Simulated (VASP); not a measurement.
# GdIn (P4/mmm) in VASP: notebook

Runs on GdIn. Level: PBEsol+D3(BJ). Tasks: single point.

All numbers are computed with VASP 6.6.1; they aren't measurements. Logs are shortened: lines on timing, memory, paths and dates and some standing lists are left out, and cuts for length are marked.

## Step 1: The cell of the first run

Symmetry: P4/mmm, No. 123, tetragonal system. Conventional cell: a = 3.798 Å, b = 3.798 Å, c = 3.609 Å, α = 90.00°, β = 90.00°, γ = 90.00°. Within 4.3 Å of Gd (site symmetry 4/mmm) lie 8 In at 3.24 Å and 6 Gd at 3.61 to 3.80 Å. In (site symmetry 4/mmm) has 8 Gd at 3.24 Å and 6 In at 3.61 to 3.80 Å within 4.3 Å.

## Step 2: Single point, PBEsol+D3(BJ), collinear spin, ferromagnetic start

Contents of INCAR:

```
SYSTEM = GdIn
PREC = Accurate
ENCUT = 520
EDIFF = 1E-6
ISMEAR = -1
SIGMA = 0.1
LREAL = .FALSE.
LASPH = .TRUE.
NELM = 150
ALGO = Normal
ISIF = 2
LWAVE = .FALSE.
LCHARG = .FALSE.
ISPIN = 2
MAGMOM = 9.1 0
LORBIT = 11
LMAXMIX = 6
GGA = PS
IVDW = 12
NBANDS = 26
```

Contents of KPOINTS:

```
Automatic mesh
0
G
  8 8 8
  0 0 0
```

Contents of POSCAR:

```
GdIn
1.0
    3.7978136043      0.0000000000      0.0000000000
    0.0000000000      3.7978136043      0.0000000000
    0.0000000000      0.0000000000      3.6094103185
Gd In
1 1
Direct
    0.0000000000      0.0000000000      0.0000000000
    0.5000000000      0.5000000000      0.5000000000
```

Potentials or basis: VASP PAW PBE potentials, release 64 (Gd, In_d).

Launch:

```
cat potpaw_PBE.64/Gd/POTCAR potpaw_PBE.64/In_d/POTCAR > POTCAR
mpirun -np 1 vasp_std > vasp.out
```

OUTCAR:

```text
SYSTEM = GdIn
   PREC = Accurate
   ENCUT = 520
   EDIFF = 1E-6
   ISMEAR = -1
   LREAL = .FALSE.
   LASPH = .TRUE.
   NELM = 150
   ISIF = 2
   ISPIN = 2
   LORBIT = 11
   GGA = PS
   IVDW = 12
 IVDW          = 12

 ion  position               nearest neighbor table
   1  0.000  0.000  0.000-   2 3.24   2 3.24   2 3.24   2 3.24   2 3.24   2 3.24   2 3.24   2 3.24

   2  0.500  0.500  0.500-   1 3.24   1 3.24   1 3.24   1 3.24   1 3.24   1 3.24   1 3.24   1 3.24

  LATTYP: Found a simple tetragonal cell.
 ALAT       =     3.7978136043
 C/A-ratio  =     0.9503916449

  Lattice vectors:

 A1 = (   3.7978136043,   0.0000000000,   0.0000000000)
 A2 = (   0.0000000000,   3.7978136043,   0.0000000000)
 A3 = (   0.0000000000,   0.0000000000,   3.6094103185)

Analysis of symmetry for initial positions (statically):
=====================================================================
 Subroutine PRICEL returns:
 Original cell was already a primitive cell.

 Routine SETGRP: Setting up the symmetry group for a
 simple tetragonal supercell.

 Subroutine GETGRP returns: Found 16 space group operations
 (whereof 16 operations were pure point group operations)
 out of a pool of 16 trial point group operations.

The static configuration has the point symmetry D_4h.

Analysis of symmetry for dynamics (positions and initial velocities):
=====================================================================
 Subroutine PRICEL returns:
 Original cell was already a primitive cell.

 Routine SETGRP: Setting up the symmetry group for a
 simple tetragonal supercell.

 Subroutine GETGRP returns: Found 16 space group operations
 (whereof 16 operations were pure point group operations)
 out of a pool of 16 trial point group operations.

The dynamic configuration has the point symmetry D_4h.

Analysis of structural, dynamic, and magnetic symmetry:
=====================================================================
 Subroutine PRICEL returns:
 Original cell was already a primitive cell.

 Routine SETGRP: Setting up the symmetry group for a
 simple tetragonal supercell.

 Subroutine GETGRP returns: Found 16 space group operations
 (whereof 16 operations were pure point group operations)
 out of a pool of 16 trial point group operations.

The overall configuration has the point symmetry D_4h.

 Subroutine INISYM returns: Found 16 space group operations
 (whereof 16 operations are pure point group operations),
 and found     1 'primitive' translations

----------------------------------------------------------------------------------------

                                     Primitive cell

  volume of cell :      52.0599

  direct lattice vectors                    reciprocal lattice vectors
     3.797813604  0.000000000  0.000000000     0.263309394  0.000000000  0.000000000
     0.000000000  3.797813604  0.000000000     0.000000000  0.263309394  0.000000000
     0.000000000  0.000000000  3.609410319     0.000000000  0.000000000  0.277053566

  length of vectors
     3.797813604  3.797813604  3.609410319     0.263309394  0.263309394  0.277053566

  position of ions in fractional coordinates (direct lattice)
     0.000000000  0.000000000  0.000000000
     0.500000000  0.500000000  0.500000000

  ion indices of the primitive-cell ions
   primitive index   ion index
                 1           1
                 2           2

----------------------------------------------------------------------------------------

 KPOINTS: Automatic mesh

Automatic generation of k-mesh.
 Grid dimensions read from file:
 generate k-points for:    8    8    8

 Generating k-lattice:

  Cartesian coordinates                     Fractional coordinates (reciprocal lattice)
     0.032913674  0.000000000  0.000000000     0.125000000  0.000000000  0.000000000
     0.000000000  0.032913674  0.000000000     0.000000000  0.125000000  0.000000000
     0.000000000  0.000000000  0.034631696     0.000000000  0.000000000  0.125000000

  Length of vectors
     0.032913674  0.032913674  0.034631696

  Shift w.r.t. Gamma in fractional coordinates (k-lattice)
     0.000000000  0.000000000  0.000000000

 Subroutine IBZKPT returns following result:
 ===========================================

 Found     75 irreducible k-points:

 Following reciprocal coordinates:
            Coordinates               Weight
  0.000000  0.000000  0.000000      1.000000
  0.125000  0.000000  0.000000      4.000000
  0.250000  0.000000  0.000000      4.000000
  0.375000  0.000000  0.000000      4.000000
  0.500000  0.000000  0.000000      2.000000
  0.125000  0.125000  0.000000      4.000000
[... 16 lines left out ...]
  0.375000  0.125000  0.125000     16.000000
  0.500000  0.125000  0.125000      8.000000
 [... further k-points ...]
   k-points           NKPTS =     75   k-points in BZ     NKDIM =     75   number of bands    NBANDS=     26
   number of dos      NEDOS =    301   number of ions     NIONS =      2
   total plane-waves  NPLWV =  21952
   dimension x,y,z NGX =    28 NGY =   28 NGZ =   28
   dimension x,y,z NGXF=    56 NGYF=   56 NGZF=   56
   ions per type =               1   1
   NGX,Y,Z   is equivalent  to a cutoff of  12.26, 12.26, 12.90 a.u.
   NGXF,Y,Z  is equivalent  to a cutoff of  24.51, 24.51, 25.79 a.u.
 SYSTEM =  GdIn
   PREC   = accura    normal or accurate (medium, high low for compatibility)
   ISTART =      0    job   : 0-new  1-cont  2-samecut
   ICHARG =      2    charge: 1-file 2-atom 10-const
   ISPIN  =      2    spin polarized calculation?
   LNONCOLLINEAR =      F non collinear calculations
   LSORBIT =      F    spin-orbit coupling
   LASPH  =      T    aspherical Exc in radial PAW
   ENCUT  =  520.0 eV  38.22 Ry    6.18 a.u.   7.06  7.06  6.71*2*pi/ulx,y,z
   NELM   =    150;   NELMIN=  2; NELMDL= -5     # of ELM steps
   EDIFF  = 0.1E-05   stopping-criterion for ELM
   LREAL  =      F    real-space projection
   EDIFFG = 0.1E-04   stopping-criterion for IOM
   NSW    =      0    number of steps for IOM
   IBRION =     -1    ionic relax: 0-MD 1-quasi-New 2-CG
   NFREE  =      0    steps in history (QN), initial steepest desc. (CG)
   ISIF   =      2    stress and relaxation
   ISYM   =      2    0-nonsym 1-usesym 2-fastsym
   POTIM  = 0.5000    time-step for ionic-motion
   TEBEG  =    0.0;   TEEND  =   0.0 temperature during run
   PSTRESS=    0.0 pullay stress
   NELECT =      31.0000    total number of electrons
   NUPDOWN=      -1.0000    fix difference up-down
   EMIN   =  10.00;   EMAX   =-10.00  energy-range for DOS
   EFERMI =   0.00;   METHOD = LEGACY
   ISMEAR =    -1;   SIGMA  =   0.10  broadening in eV -4-tet -1-fermi 0-gaus
   EFERMI_NEDOS =   21; number of points for ismear=-14 and -15
   IALGO  =     38    algorithm
   IMIX   =      4    mixing-type and parameters
     AMIX     =   0.40;   BMIX     =  1.00
     AMIX_MAG =   1.60;   BMIX_MAG =  1.00
  volume/ion in A,a.u.               =      26.03       175.66
  Fermi-wavevector in a.u.,A,eV,Ry     =   1.377297  2.602714 25.809525  1.896947
  Thomas-Fermi vector in A             =   2.502463
   LORBIT       =     11    0 simple, 1 ext, 2 COOP (PROOUT), +10 PAW based schemes
   GGA     = PS    functional components
   LHFCALC =     F    Hartree Fock is set to
   AEXX    =    0.0000 exact exchange contribution
   IVDW    =    12    specifies the selected vdW correction
   LEPSILON=     F    determine dielectric tensor
   LRPA    =     F    only Hartree local field effects (RPA)
 spin polarized calculation
  energy-cutoff  :      520.00
  volume of cell :       52.06
 maximum number of plane-waves:      1422
   NGX = 15   NGY = 15   NGZ = 13

 number of electron      30.9999991 magnetization       7.1945978

 Free energy of the ion-electron system (eV)
  ---------------------------------------------------
  ext. energy  EPLUGINS =         0.00000000
  ---------------------------------------------------
  free energy    TOTEN  =       -16.12015585 eV

  energy without entropy =      -16.05971460  energy(sigma->0) =      -16.08993523

 E-fermi :   5.8704     XC(G=0): -10.8523

 val. band max:        5.8570393268   @ k =   0.2500   0.1250   0.1250
 cond. band min:       5.8749158321   @ k =   0.5000   0.2500   0.0000
 fundamental gap:      0.0178765053
 Fermi energy:         5.8703655020

 spin component 1

 k-point     1 :       0.0000    0.0000    0.0000
  band No.  band energies     occupation
      1     -39.2983      1.00000
      2     -16.6371      1.00000
      3     -16.6371      1.00000
      4     -16.5697      1.00000
      5      -8.4560      1.00000
      6      -8.4246      1.00000
[... 18 lines left out ...]
     25       9.8683      0.00000
     26      12.6219      0.00000
[... 644 lines left out ...]
      4     -16.6077      1.00000
      5      -8.4036      1.00000
      6      -8.3831      1.00000
[... 18 lines left out ...]
     25      13.2943      0.00000
     26      13.6241      0.00000

 [... further k-points ...]

 spin component 2

 k-point     1 :       0.0000    0.0000    0.0000
  band No.  band energies     occupation
      1     -36.1692      1.00000
      2     -14.3707      1.00000
      3     -14.3707      1.00000
      4     -14.2653      1.00000
      5      -8.4633      1.00000
      6      -8.4333      1.00000
[... 18 lines left out ...]
     25      10.6915      0.00000
     26      13.2902      0.00000
[... 644 lines left out ...]
      4     -14.3124      1.00000
      5      -8.4121      1.00000
      6      -8.3837      1.00000
[... 18 lines left out ...]
     25      13.8144      0.00000
     26      14.3085      0.00000

 [... further k-points ...]

------------------------ aborting loop because EDIFF is reached ----------------------------------------

 Edisp (eV)   -0.97889

 E8    (eV) :    -0.7224

  FORCE on cell =-STRESS in cart. coord.  units (eV):
  Direction    XX          YY          ZZ          XY          YZ          ZX
  --------------------------------------------------------------------------------------
  -------------------------------------------------------------------------------------
  Total      -0.89097    -0.89097    -0.67502     0.00000     0.00000     0.00000
  in kB     -27.42016   -27.42016   -20.77409     0.00000     0.00000     0.00000
  external pressure =      -25.20 kB  Pullay stress =        0.00 kB

 VOLUME and BASIS-vectors are now :
 -----------------------------------------------------------------------------
  energy-cutoff  :      520.00
  volume of cell :       52.06
      direct lattice vectors                 reciprocal lattice vectors
     3.797813604  0.000000000  0.000000000     0.263309394  0.000000000  0.000000000
     0.000000000  3.797813604  0.000000000     0.000000000  0.263309394  0.000000000
     0.000000000  0.000000000  3.609410319     0.000000000  0.000000000  0.277053566

 POSITION                                       TOTAL-FORCE (eV/Angst)
 -----------------------------------------------------------------------------------
      0.00000      0.00000      0.00000         0.000000      0.000000      0.000000
      1.89891      1.89891      1.80471         0.000000      0.000000      0.000000
 -----------------------------------------------------------------------------------
    total drift:                                0.000000      0.000000      0.000000

  FREE ENERGIE OF THE ION-ELECTRON SYSTEM (eV)
  ---------------------------------------------------
  free  energy   TOTEN  =       -17.0990496578 eV

  energy  without entropy=      -17.0386084168  energy(sigma->0) =      -17.06882904

 total charge

# of ion       s       p       d       f       tot
--------------------------------------------------
    1        2.037   5.578   0.562   7.034  15.211
    2        0.932   0.755   9.829   0.000  11.517
--------------------------------------------------
tot          2.970   6.332  10.391   7.034  26.728

 magnetization (x)

# of ion       s       p       d       f       tot
--------------------------------------------------
    1        0.000  -0.067   0.153   6.751   6.837
    2       -0.018  -0.017   0.005   0.000  -0.031
--------------------------------------------------
tot         -0.018  -0.084   0.158   6.751   6.807
```

Wall time 2 min (1 thread of Intel Xeon 6975P-C (Granite Rapids), shared host); peak memory 0.32 GiB.

What came out:

| Item | Value |
| --- | --- |
| Free energy | -17.0990 eV |
| Pressure | -2.5 GPa |
| Net moment | 7.19 μB per cell |
| Site moments | Gd +6.84; In -0.03 μB |
| Valence electrons inside the program's atomic spheres | Gd 15.21; In 11.52 |
| Dispersion energy per atom | -0.489 eV |

Stress tensor (GPa, compression positive):
```
-2.74  0.00  0.00
 0.00 -2.74  0.00
 0.00  0.00 -2.08
```

Caveat: three body term missing; the PAW data sets were made with another functional, which shifts forces and pressure a little; spin-orbit coupling is left out, which moves the levels of the heavy elements; semilocal functionals describe open f shells poorly, which spoils levels, moments and volumes. The state reached can hang on the start; a lower one may exist.

## Step 3: Single point, PBEsol+D3(BJ), collinear spin, ferromagnetic start

This run uses another cell than the first one, of 26.70 Å³/atom.

Contents of INCAR:

```
SYSTEM = GdIn
ALGO     = Normal         ! electronic algorithm
EDIFF    = 1E-6           ! SCF threshold, eV
ENCUT    = 520            ! plane-wave cutoff, eV
GGA      = PS             ! functional
ISIF     = 2              ! what is computed and relaxed
ISMEAR   = -1             ! smearing method
ISPIN    = 2              ! spin polarisation
IVDW     = 12             ! dispersion correction
LASPH    = .True.         ! aspherical terms in the spheres
LCHARG   = .False.        ! write CHGCAR
LMAXMIX  = 6              ! l up to which the mixer works
LORBIT   = 11             ! projections on sites
LREAL    = .False.        ! projectors in reciprocal space
LWAVE    = .False.        ! write WAVECAR
MAGMOM   = 9.1 0          ! initial moments
NBANDS   = 26             ! bands
NELM     = 150            ! most SCF steps
PREC     = Accurate       ! precision mode
SIGMA    = 0.1            ! smearing width, eV
```

Contents of KPOINTS:

```
k-points
0
Gamma
  8 8 8
  0 0 0
```

Contents of POSCAR:

```
GdIn
1.0
    3.8300000000      0.0000000000      0.0000000000
    0.0000000000      3.8300000000      0.0000000000
    0.0000000000      0.0000000000      3.6400000000
Gd In
1 1
Direct
    0.0000000000      0.0000000000      0.0000000000
    0.5000000000      0.5000000000      0.5000000000
```

Potentials or basis: VASP PAW PBE potentials, release 64 (Gd, In_d).

Launch:

```
cat potpaw_PBE.64/Gd/POTCAR potpaw_PBE.64/In_d/POTCAR > POTCAR
mpirun -np 1 vasp_std > vasp.out
```

Wall time 2 min (1 thread of Intel Xeon 6975P-C (Granite Rapids), shared host); peak memory 0.32 GiB.

Results (log left out):

* Free energy: -17.0731 eV
* Pressure: -3.9 GPa
* Net moment: 7.20 μB per cell
* Site moments: Gd +6.83; In -0.03 μB
* Valence electrons inside the program's atomic spheres: Gd 15.20; In 11.50
* Dispersion energy per atom: -0.477 eV

Stress tensor (GPa, compression positive):
```
-4.12  0.00  0.00
 0.00 -4.12  0.00
 0.00  0.00 -3.44
```

Levels at points of the mesh, in eV from the Fermi level:
Spin up:
| k point | band 15 | band 16 | band 17 | band 18 | band 19 | band 20 | band 21 | band 22 | band 23 | band 24 |
| --- | --- | --- | --- | --- | --- | --- | --- | --- | --- | --- |
| (0.00, 0.00, 0.00) | -4.60 | -4.59 | -4.55 | -0.71 | -0.65 | 2.93 | 2.93 | 3.34 | 3.68 | 3.68 |
| (0.50, 0.00, 0.00) | -4.55 | -4.55 | -4.55 | -4.25 | -0.32 | 0.23 | 0.96 | 3.72 | 4.43 | 6.61 |
| (0.50, 0.50, 0.00) | -4.58 | -4.55 | -4.55 | -1.27 | -1.27 | -0.89 | 2.39 | 2.39 | 4.67 | 5.22 |
| (0.00, 0.00, 0.50) | -4.55 | -4.55 | -4.55 | -4.13 | -0.09 | 0.28 | 0.28 | 3.45 | 5.33 | 6.61 |
| (0.50, 0.00, 0.50) | -4.59 | -4.55 | -4.55 | -1.25 | -0.99 | -0.55 | 1.81 | 2.04 | 4.75 | 4.90 |
| (0.50, 0.50, 0.50) | -4.55 | -4.55 | -2.67 | -2.67 | -2.66 | -2.28 | 4.14 | 4.14 | 4.29 | 4.87 |
Spin down:
| k point | band 8 | band 9 | band 10 | band 11 | band 12 | band 13 | band 14 | band 15 | band 16 | band 17 |
| --- | --- | --- | --- | --- | --- | --- | --- | --- | --- | --- |
| (0.00, 0.00, 0.00) | -14.20 | -14.20 | -7.87 | 0.08 | 0.19 | 0.44 | 0.44 | 0.52 | 0.54 | 0.54 |
| (0.50, 0.00, 0.00) | -14.19 | -14.16 | -5.48 | -3.84 | 0.45 | 0.52 | 0.56 | 0.59 | 0.61 | 0.65 |
| (0.50, 0.50, 0.00) | -14.23 | -14.10 | -5.42 | -1.09 | -1.09 | 0.02 | 0.49 | 0.53 | 0.53 | 0.67 |
| (0.00, 0.00, 0.50) | -14.20 | -14.13 | -5.12 | -3.77 | 0.45 | 0.53 | 0.58 | 0.58 | 0.59 | 0.70 |
| (0.50, 0.00, 0.50) | -14.21 | -14.08 | -5.10 | -1.14 | -0.85 | 0.18 | 0.44 | 0.54 | 0.54 | 0.67 |
| (0.50, 0.50, 0.50) | -14.09 | -14.07 | -2.76 | -2.38 | -2.37 | -2.37 | 0.56 | 0.57 | 0.57 | 0.64 |

Caveat: three body term missing; the cell stands under tension; the PAW data sets were made with another functional, which shifts forces and pressure a little; spin-orbit coupling is left out, which moves the levels of the heavy elements; semilocal functionals describe open f shells poorly, which spoils levels, moments and volumes.

(Continued in part 2 of 2.)
